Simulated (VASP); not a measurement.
# PIr2 (Fm-3m) in VASP: a series of runs

Runs on PIr2. Level: PBEsol. Tasks: single point.

Everything below comes from runs of VASP 6.6.1. Logs are shortened: lines on timing, memory, paths and dates and some standing lists are left out, and cuts for length are marked.

### Step 1. The cell of the first run

Symmetry: Fm-3m, No. 225, cubic system. Conventional cell: a = 5.521 Å, b = 5.521 Å, c = 5.521 Å, α = 90.00°, β = 90.00°, γ = 90.00°. P (site symmetry m-3m) has 8 Ir at 2.39 Å within 3.2 Å. Ir (site symmetry -43m) has 4 P at 2.39 Å and 6 Ir at 2.76 Å within 3.2 Å.

### Step 2. Single point, PBEsol

INCAR reads:

```
PREC = Accurate
ENCUT = 520
EDIFF = 1E-6
ISMEAR = -1
SIGMA = 0.1
LREAL = False
LASPH = True
NELM = 60
ALGO = Normal
ISIF = 2
LWAVE = False
LCHARG = False
GGA = PS
NBANDS = 18
```

KPOINTS reads:

```
regular mesh
0
Gamma
  14 14 14
```

POSCAR reads:

```
PIr2
1.0
    0.0000000000      2.7606237027      2.7606237027
    2.7606237027      0.0000000000      2.7606237027
    2.7606237027      2.7606237027      0.0000000000
P Ir
1 2
Direct
    0.0000000000      0.0000000000      0.0000000000
    0.2500000000      0.2500000000      0.2500000000
    0.7500000000      0.7500000000      0.7500000000
```

Potentials or basis: VASP PAW PBE potentials, release 64 (P, Ir).

Command:

```bash
cat potpaw_PBE.64/P/POTCAR potpaw_PBE.64/Ir/POTCAR > POTCAR
mpirun -np 1 vasp_std > vasp.out
```

OUTCAR:

```text
PREC = Accurate
   ENCUT = 520
   EDIFF = 1E-6
   ISMEAR = -1
   LREAL = False
   LASPH = True
   NELM = 60
   ISIF = 2
   GGA = PS

 ion  position               nearest neighbor table
   1  0.000  0.000  0.000-   3 2.39   3 2.39   3 2.39   2 2.39   3 2.39   2 2.39   2 2.39   2 2.39

   2  0.250  0.250  0.250-   1 2.39   1 2.39   1 2.39   1 2.39   3 2.76   3 2.76   3 2.76   3 2.76
                             3 2.76   3 2.76
   3  0.750  0.750  0.750-   1 2.39   1 2.39   1 2.39   1 2.39   2 2.76   2 2.76   2 2.76   2 2.76
                             2 2.76   2 2.76

  LATTYP: Found a face centered cubic cell.
 ALAT       =     5.5212474054

  Lattice vectors:

 A1 = (   0.0000000000,   2.7606237027,   2.7606237027)
 A2 = (   2.7606237027,   0.0000000000,   2.7606237027)
 A3 = (   2.7606237027,   2.7606237027,   0.0000000000)

Analysis of symmetry for initial positions (statically):
=====================================================================
 Subroutine PRICEL returns:
 Original cell was already a primitive cell.

 Routine SETGRP: Setting up the symmetry group for a
 face centered cubic supercell.

 Subroutine GETGRP returns: Found 48 space group operations
 (whereof 48 operations were pure point group operations)
 out of a pool of 48 trial point group operations.

The static configuration has the point symmetry O_h .

Analysis of symmetry for dynamics (positions and initial velocities):
=====================================================================
 Subroutine PRICEL returns:
 Original cell was already a primitive cell.

 Routine SETGRP: Setting up the symmetry group for a
 face centered cubic supercell.

 Subroutine GETGRP returns: Found 48 space group operations
 (whereof 48 operations were pure point group operations)
 out of a pool of 48 trial point group operations.

The dynamic configuration has the point symmetry O_h .

 Subroutine INISYM returns: Found 48 space group operations
 (whereof 48 operations are pure point group operations),
 and found     1 'primitive' translations

----------------------------------------------------------------------------------------

                                     Primitive cell

  volume of cell :      42.0777

  direct lattice vectors                    reciprocal lattice vectors
     0.000000000  2.760623703  2.760623703    -0.181118491  0.181118491  0.181118491
     2.760623703  0.000000000  2.760623703     0.181118491 -0.181118491  0.181118491
     2.760623703  2.760623703  0.000000000     0.181118491  0.181118491 -0.181118491

  length of vectors
     3.904111481  3.904111481  3.904111481     0.313706429  0.313706429  0.313706429

  position of ions in fractional coordinates (direct lattice)
     0.000000000  0.000000000  0.000000000
     0.250000000  0.250000000  0.250000000
     0.750000000  0.750000000  0.750000000

  ion indices of the primitive-cell ions
   primitive index   ion index
                 1           1
                 2           2
                 3           3

----------------------------------------------------------------------------------------

 KPOINTS: regular mesh

Automatic generation of k-mesh.
 Grid dimensions read from file:
 generate k-points for:   14   14   14

 Generating k-lattice:

  Cartesian coordinates                     Fractional coordinates (reciprocal lattice)
    -0.012937035  0.012937035  0.012937035     0.071428571  0.000000000  0.000000000
     0.012937035 -0.012937035  0.012937035     0.000000000  0.071428571  0.000000000
     0.012937035  0.012937035 -0.012937035     0.000000000  0.000000000  0.071428571

  Length of vectors
     0.022407602  0.022407602  0.022407602

  Shift w.r.t. Gamma in fractional coordinates (k-lattice)
     0.000000000  0.000000000  0.000000000

 Subroutine IBZKPT returns following result:
 ===========================================

 Found    104 irreducible k-points:

 Following reciprocal coordinates:
            Coordinates               Weight
  0.000000  0.000000  0.000000      1.000000
  0.071429  0.000000  0.000000      8.000000
  0.142857  0.000000  0.000000      8.000000
  0.214286  0.000000  0.000000      8.000000
  0.285714  0.000000  0.000000      8.000000
  0.357143  0.000000  0.000000      8.000000
[... 16 lines left out ...]
  0.214286  0.142857  0.000000     24.000000
  0.285714  0.142857  0.000000     24.000000
 [... further k-points ...]
   k-points           NKPTS =    104   k-points in BZ     NKDIM =    104   number of bands    NBANDS=     18
   number of dos      NEDOS =    301   number of ions     NIONS =      3
   total plane-waves  NPLWV =  27000
   dimension x,y,z NGX =    30 NGY =   30 NGZ =   30
   dimension x,y,z NGXF=    60 NGYF=   60 NGZF=   60
   ions per type =               1   2
   NGX,Y,Z   is equivalent  to a cutoff of  12.77, 12.77, 12.77 a.u.
   NGXF,Y,Z  is equivalent  to a cutoff of  25.55, 25.55, 25.55 a.u.
 SYSTEM =  unknown system
   PREC   = accura    normal or accurate (medium, high low for compatibility)
   ISTART =      0    job   : 0-new  1-cont  2-samecut
   ICHARG =      2    charge: 1-file 2-atom 10-const
   ISPIN  =      1    spin polarized calculation?
   LNONCOLLINEAR =      F non collinear calculations
   LSORBIT =      F    spin-orbit coupling
   LASPH  =      T    aspherical Exc in radial PAW
   ENCUT  =  520.0 eV  38.22 Ry    6.18 a.u.   7.26  7.26  7.26*2*pi/ulx,y,z
   NELM   =     60;   NELMIN=  2; NELMDL= -5     # of ELM steps
   EDIFF  = 0.1E-05   stopping-criterion for ELM
   LREAL  =      F    real-space projection
   EDIFFG = 0.1E-04   stopping-criterion for IOM
   NSW    =      0    number of steps for IOM
   IBRION =     -1    ionic relax: 0-MD 1-quasi-New 2-CG
   NFREE  =      0    steps in history (QN), initial steepest desc. (CG)
   ISIF   =      2    stress and relaxation
   ISYM   =      2    0-nonsym 1-usesym 2-fastsym
   POTIM  = 0.5000    time-step for ionic-motion
   TEBEG  =    0.0;   TEEND  =   0.0 temperature during run
   PSTRESS=    0.0 pullay stress
   NELECT =      23.0000    total number of electrons
   NUPDOWN=      -1.0000    fix difference up-down
   EMIN   =  10.00;   EMAX   =-10.00  energy-range for DOS
   EFERMI =   0.00;   METHOD = LEGACY
   ISMEAR =    -1;   SIGMA  =   0.10  broadening in eV -4-tet -1-fermi 0-gaus
[... 21 lines left out ...]

 number of electron      23.0000002 magnetization

 Free energy of the ion-electron system (eV)
  ---------------------------------------------------
  ext. energy  EPLUGINS =         0.00000000
  ---------------------------------------------------
  free energy    TOTEN  =       -26.72437049 eV

  energy without entropy =      -26.69430993  energy(sigma->0) =      -26.70934021

 E-fermi :   9.9645     XC(G=0): -13.1290

 val. band max:        9.9550279087   @ k =  -0.1429   0.0714   0.0000
 cond. band min:      10.0168376422   @ k =   0.5000   0.2857   0.1429
 fundamental gap:      0.0618097335
 Fermi energy:         9.9645248241

 k-point     1 :       0.0000    0.0000    0.0000
  band No.  band energies     occupation
      1      -4.6432      2.00000
      2       2.2577      2.00000
      3       2.2577      2.00000
      4       2.2577      2.00000
      5       3.9060      2.00000
      6       3.9060      2.00000
[... 10 lines left out ...]
     17      14.9378      0.00000
     18      14.9378      0.00000

 k-point     2 :       0.0714    0.0000    0.0000
  band No.  band energies     occupation
      1      -4.5770      2.00000
      2       2.2285      2.00000
      3       2.3021      2.00000
      4       2.3021      2.00000
      5       3.9643      2.00000
      6       3.9643      2.00000
[... 10 lines left out ...]
     17      15.3422      0.00000
     18      15.3422      0.00000

 k-point     3 :       0.1429    0.0000    0.0000
  band No.  band energies     occupation
      1      -4.3856      2.00000
      2       2.1571      2.00000
      3       2.4316      2.00000
      4       2.4316      2.00000
      5       4.1381      2.00000
      6       4.1381      2.00000
[... 10 lines left out ...]
     17      16.1088      0.00000
     18      16.1088      0.00000

 k-point     4 :       0.2143    0.0000    0.0000
  band No.  band energies     occupation
      1      -4.0917      2.00000
      2       2.0805      2.00000
      3       2.6348      2.00000
      4       2.6348      2.00000
      5       4.4249      2.00000
      6       4.4249      2.00000
[... 10 lines left out ...]
     17      16.8994      0.00000
     18      16.8994      0.00000

 k-point     5 :       0.2857    0.0000    0.0000
  band No.  band energies     occupation
      1      -3.7373      2.00000
      2       2.0328      2.00000
      3       2.8900      2.00000
      4       2.8900      2.00000
      5       4.8176      2.00000
      6       4.8176      2.00000
[... 10 lines left out ...]
     17      17.5295      0.00000
     18      17.5295      0.00000

 k-point     6 :       0.3571    0.0000    0.0000
  band No.  band energies     occupation
      1      -3.3867      2.00000
      2       2.0288      2.00000
      3       3.1588      2.00000
      4       3.1588      2.00000
      5       5.2991      2.00000
      6       5.2991      2.00000
[... 10 lines left out ...]
     17      17.9096      0.00000
     18      17.9096      0.00000

 k-point     7 :       0.4286    0.0000    0.0000
  band No.  band energies     occupation
      1      -3.1226      2.00000
      2       2.0545      2.00000
      3       3.3779      2.00000
      4       3.3779      2.00000
      5       5.8184      2.00000
      6       5.8184      2.00000
[... 10 lines left out ...]
     17      18.0777      0.00000
     18      18.0777      0.00000

 k-point     8 :       0.5000    0.0000    0.0000
  band No.  band energies     occupation
      1      -3.0234      2.00000
      2       2.0710      2.00000
      3       3.4655      2.00000
      4       3.4655      2.00000
      5       6.1309      2.00000
      6       6.1309      2.00000
[... 10 lines left out ...]
     17      18.1210      0.00000
     18      18.2453      0.00000
[... 229 lines left out ...]
     17      16.6745      0.00000
     18      17.8262      0.00000

 k-point    20 :      -0.1429    0.0714    0.0000
  band No.  band energies     occupation
      1      -4.2441      2.00000
      2       2.0663      2.00000
      3       2.4684      2.00000
      4       2.6457      2.00000
      5       4.1909      2.00000
      6       4.3405      2.00000
[... 10 lines left out ...]
     17      16.0168      0.00000
     18      16.9894      0.00000

 k-point    21 :      -0.0714    0.0714    0.0000
  band No.  band energies     occupation
      1      -4.4693      2.00000
      2       2.1535      2.00000
      3       2.3411      2.00000
      4       2.4434      2.00000
      5       4.0210      2.00000
      6       4.0973      2.00000
[... 10 lines left out ...]
     17      15.4115      0.00000
     18      16.0523      0.00000

 k-point    22 :       0.1429    0.1429    0.0000
  band No.  band energies     occupation
      1      -4.3036      2.00000
      2       1.8763      2.00000
      3       2.6330      2.00000
      4       2.6330      2.00000
      5       4.0560      2.00000
      6       4.3216      2.00000
[... 10 lines left out ...]
     17      16.2572      0.00000
     18      16.2572      0.00000

 k-point    23 :       0.2143    0.1429    0.0000
  band No.  band energies     occupation
      1      -4.0895      2.00000
      2       1.7457      2.00000
      3       2.8238      2.00000
      4       2.8471      2.00000
      5       4.1867      2.00000
      6       4.5511      2.00000
[... 10 lines left out ...]
     17      16.8250      0.00000
     18      16.8397      0.00000

 k-point    24 :       0.2857    0.1429    0.0000
  band No.  band energies     occupation
      1      -3.7923      2.00000
      2       1.6907      2.00000
      3       3.0181      2.00000
      4       3.1028      2.00000
      5       4.4384      2.00000
      6       4.8561      2.00000
[... 10 lines left out ...]
     17      17.4142      0.00000
     18      17.4228      0.00000

 [... further k-points ...]
[... 5 lines left out ...]
  --------------------------------------------------------------------------------------
  -------------------------------------------------------------------------------------
  Total        0.8561477      0.8561477      0.8561477      0.0000000      0.0000000     -0.0000000
  in kB       32.5992507     32.5992507     32.5992507      0.0000000      0.0000000     -0.0000000
  external PRESSURE =      32.5992507 kB  Pullay stress =       0.0000000 kB

 VOLUME and BASIS-vectors are now :
 -----------------------------------------------------------------------------
  energy-cutoff  :      520.00
  volume of cell :       42.08
      direct lattice vectors                 reciprocal lattice vectors
     0.000000000  2.760623703  2.760623703    -0.181118491  0.181118491  0.181118491
     2.760623703  0.000000000  2.760623703     0.181118491 -0.181118491  0.181118491
     2.760623703  2.760623703  0.000000000     0.181118491  0.181118491 -0.181118491

 POSITION                                       TOTAL-FORCE (eV/Angst)
 -----------------------------------------------------------------------------------
      0.00000      0.00000      0.00000        -0.000000     -0.000000     -0.000000
      1.38031      1.38031      1.38031         0.000000      0.000000      0.000000
      4.14094      4.14094      4.14094        -0.000000     -0.000000     -0.000000
 -----------------------------------------------------------------------------------
    total drift:                               -0.000000      0.000000      0.000000

  FREE ENERGIE OF THE ION-ELECTRON SYSTEM (eV)
  ---------------------------------------------------
  free  energy   TOTEN  =       -26.7243704927 eV

  energy  without entropy=      -26.6943099283  energy(sigma->0) =      -26.70934021
```

It took 52 s on 1 thread of Intel Xeon Platinum 8488C (Sapphire Rapids), shared host; peak memory 0.22 GiB.

What came out:

- Free energy: -26.7244 eV
- Pressure: 3.3 GPa
- Band gap on the k mesh: zero (an odd number of electrons rules out a gap without spin polarisation)

Caveat: the cell stands under pressure; the PAW data sets were made with another functional, which shifts forces and pressure a little; spin-orbit coupling is left out, which moves the levels of the heavy elements.

### Step 3. Single point, PBEsol

This run uses another cell than the first one, of 13.94 Å³/atom.

INCAR reads:

```
PREC = Accurate
ENCUT = 520
EDIFF = 1E-7
ISMEAR = -1
SIGMA = 0.1
LREAL = False
LASPH = True
NELM = 100
ALGO = Normal
ISIF = 2
LWAVE = False
LCHARG = True
GGA = PS
LELF = True
LVHAR = True
NBANDS = 18
```

KPOINTS is that of step 2.

POSCAR reads:

```
PIr2
1.0
    0.0000000000      2.7549460999      2.7549460999
    2.7549460999      0.0000000000      2.7549460999
    2.7549460999      2.7549460999      0.0000000000
P Ir
1 2
Direct
    0.0000000000      0.0000000000      0.0000000000
    0.2500000000      0.2500000000      0.2500000000
    0.7500000000      0.7500000000      0.7500000000
```

Potentials or basis: VASP PAW PBE potentials, release 64 (P, Ir).

Command:

```bash
cat potpaw_PBE.64/P/POTCAR potpaw_PBE.64/Ir/POTCAR > POTCAR
mpirun -np 1 vasp_std > vasp.out
```

Wall time 56 s (1 thread of Intel Xeon Platinum 8488C (Sapphire Rapids), shared host); peak memory 0.22 GiB.

It converged, with:

| Item | Value |
| --- | --- |
| Free energy | -26.7174 eV |
| Pressure | 5.3 GPa |
| Band gap on the k mesh | zero (an odd number of electrons rules out a gap without spin polarisation) |

Levels at points of the mesh, in eV from the Fermi level:
```tsv
k point	band 9	band 10	band 11	band 12	band 13	band 14	band 15	band 16
(0.00, 0.00, 0.00)	-0.57	0.44	1.65	1.65	4.50	4.50	4.50	4.99
(0.50, 0.00, 0.00)	-2.90	-2.70	-2.70	-2.59	3.88	4.49	4.49	8.19
(0.50, 0.50, 0.00)	-2.52	-0.94	-0.94	-0.08	1.50	1.76	5.51	6.61
```

Caveat: the cell stands under pressure; the PAW data sets were made with another functional, which shifts forces and pressure a little; spin-orbit coupling is left out, which moves the levels of the heavy elements.

### Step 4. Single point, PBEsol

This run uses another cell than the first one, of 14.12 Å³/atom.

INCAR reads:

```
PREC = Accurate
ENCUT = 520
EDIFF = 1E-6
ISMEAR = -1
SIGMA = 0.1
LREAL = False
LASPH = True
NELM = 60
ALGO = Normal
ISIF = 2
LWAVE = False
LCHARG = False
GGA = PS
NBANDS = 18
```

KPOINTS is that of step 3.

POSCAR reads:

```
PIr2
1.0
    0.0000000000      2.7665544463      2.7665544463
    2.7665544463      0.0000000000      2.7665544463
    2.7665544463      2.7665544463      0.0000000000
P Ir
1 2
Direct
    0.0000000000      0.0000000000      0.0000000000
    0.2500000000      0.2500000000      0.2500000000
    0.7500000000      0.7500000000      0.7500000000
```

Command:

```bash
cat potpaw_PBE.64/P/POTCAR potpaw_PBE.64/Ir/POTCAR > POTCAR
mpirun -np 1 vasp_std > vasp.out
```

Run time: 48 s. Hardware: 1 thread of Intel Xeon Platinum 8488C (Sapphire Rapids), shared host; peak memory 0.21 GiB.

It converged, with:

* Free energy: -26.7283 eV
* Pressure: 1.2 GPa
* Band gap on the k mesh: zero (an odd number of electrons rules out a gap without spin polarisation)

Levels at points of the mesh, in eV from the Fermi level:
```
           k point  band 8  band 9  band 10  band 11  band 12  band 13  band 14  band 15  band 16  band 17
(0.00, 0.00, 0.00)   -0.56   -0.56     0.41     1.61     1.61     4.43     4.43     4.43     4.96     4.96
(0.50, 0.00, 0.00)   -2.85   -2.85    -2.65    -2.65    -2.54     3.77     4.41     4.41     8.12     8.12
(0.50, 0.50, 0.00)   -2.47   -2.47    -0.92    -0.92    -0.08     1.46     1.71     5.42     6.50     8.51
```

Caveat: the PAW data sets were made with another functional, which shifts forces and pressure a little; spin-orbit coupling is left out, which moves the levels of the heavy elements.

### Step 5. Single point, PBEsol

This run uses another cell than the first one, of 14.07 Å³/atom.

INCAR reads:

```
PREC = Accurate
ENCUT = 520
EDIFF = 1E-6
ISMEAR = -1
SIGMA = 0.1
LREAL = F
LASPH = T
NELM = 80
ALGO = Normal
ISIF = 2
LWAVE = F
LCHARG = F
GGA = PS
NBANDS = 18
```

KPOINTS is that of step 4.

POSCAR reads:

```
PIr2
1.0
    0.0000000000      2.7635569322      2.7635569322
    2.7635569322      0.0000000000      2.7635569322
    2.7635569322      2.7635569322      0.0000000000
P Ir
1 2
Direct
    0.0000000000      0.0000000000      0.0000000000
    0.2500000000      0.2500000000      0.2500000000
    0.7500000000      0.7500000000      0.7500000000
```

Command:

```bash
cat potpaw_PBE.64/P/POTCAR potpaw_PBE.64/Ir/POTCAR > POTCAR
mpirun -np 1 vasp_std > vasp.out
```

Wall time 50 s (1 thread of Intel Xeon Platinum 8488C (Sapphire Rapids), shared host); peak memory 0.22 GiB.

Results (log left out):

```
Free energy            : -26.7267 eV
Pressure               : 2.2 GPa
Band gap on the k mesh : zero (an odd number of electrons rules out a gap without spin polarisation)
```

Levels at points of the mesh, in eV from the Fermi level:
```
           k point  band 8  band 9  band 10  band 11  band 12  band 13  band 14  band 15  band 16  band 17
(0.00, 0.00, 0.00)   -0.56   -0.56     0.42     1.62     1.62     4.45     4.45     4.45     4.97     4.97
(0.50, 0.00, 0.00)   -2.86   -2.86    -2.66    -2.66    -2.55     3.80     4.43     4.43     8.14     8.14
(0.50, 0.50, 0.00)   -2.48   -2.48    -0.92    -0.92    -0.08     1.47     1.72     5.44     6.53     8.50
```

Caveat: the PAW data sets were made with another functional, which shifts forces and pressure a little; spin-orbit coupling is left out, which moves the levels of the heavy elements.

### Step 6. Overview

| cell | gap on the mesh (eV) | pressure (GPa) |
| --- | --- | --- |
| a = 3.904 Å, angles 60.0°, 3 atoms | none | 3.3 |
| a = 3.896 Å, angles 60.0°, 3 atoms | none | 5.3 |
| a = 3.912 Å, angles 60.0°, 3 atoms | none | 1.2 |
| a = 3.908 Å, angles 60.0°, 3 atoms | none | 2.2 |

Alike in all rows: task single point; level PBEsol; potentials or basis VASP PAW PBE potentials, release 64 (P, Ir); no spin polarisation; k mesh 14 × 14 × 14; cutoff (eV) 520; smearing fermi-dirac 0.1 eV.

Caveats: the PAW data sets were made with another functional, which shifts forces and pressure a little; spin-orbit coupling is left out, which moves the levels of the heavy elements; the cell stands under pressure (at least some runs).

Absolute energies hang on the potentials; compare differences alone.

The gap in the log of VASP goes by the Fermi energy; the results here count the filled bands.